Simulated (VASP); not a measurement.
A run of VASP 6.6.1:

The input INCAR:

```
SYSTEM = LaTe
ALGO = Fast ; EDIFF = 1E-6
EDIFFG = -0.005 ; ENCUT = 580
GGA = PE ; IBRION = 2
ISIF = 3 ; ISMEAR = -1
LASPH = .TRUE. ; LCHARG = .FALSE.
LREAL = .FALSE. ; LWAVE = .FALSE.
NELM = 80 ; NSW = 40
PREC = Accurate ; SIGMA = 0.05
```

The input KPOINTS:

```
k-points
0
G
  7 7 7
  0 0 0
```

POSCAR

```
LaTe
1.0
    0.0000000000      3.2180000000      3.2180000000
    3.2180000000      0.0000000000      3.2180000000
    3.2180000000      3.2180000000      0.0000000000
La Te
1 1
Direct
    0.0000000000      0.0000000000      0.0000000000
    0.5000000000      0.5000000000      0.5000000000
```

Potentials or basis: VASP PAW PBE potentials, release 64 (La, Te).

Command:

```console
$ cat potpaw_PBE.64/La/POTCAR potpaw_PBE.64/Te/POTCAR > POTCAR
$ mpirun -np 1 vasp_std > vasp.out
```

Hardware: 1 thread of AMD EPYC 7R43 64-Core Processor (Zen 3), on a shared host.

Task: How long does it take, and how much memory?

Result: It took 3.6 min on 1 thread of AMD EPYC 7R43 64-Core Processor (Zen 3), with other jobs on the host, peak memory 0.2 GiB. Counts: scf iterations 75, k points 20, ion steps 3.
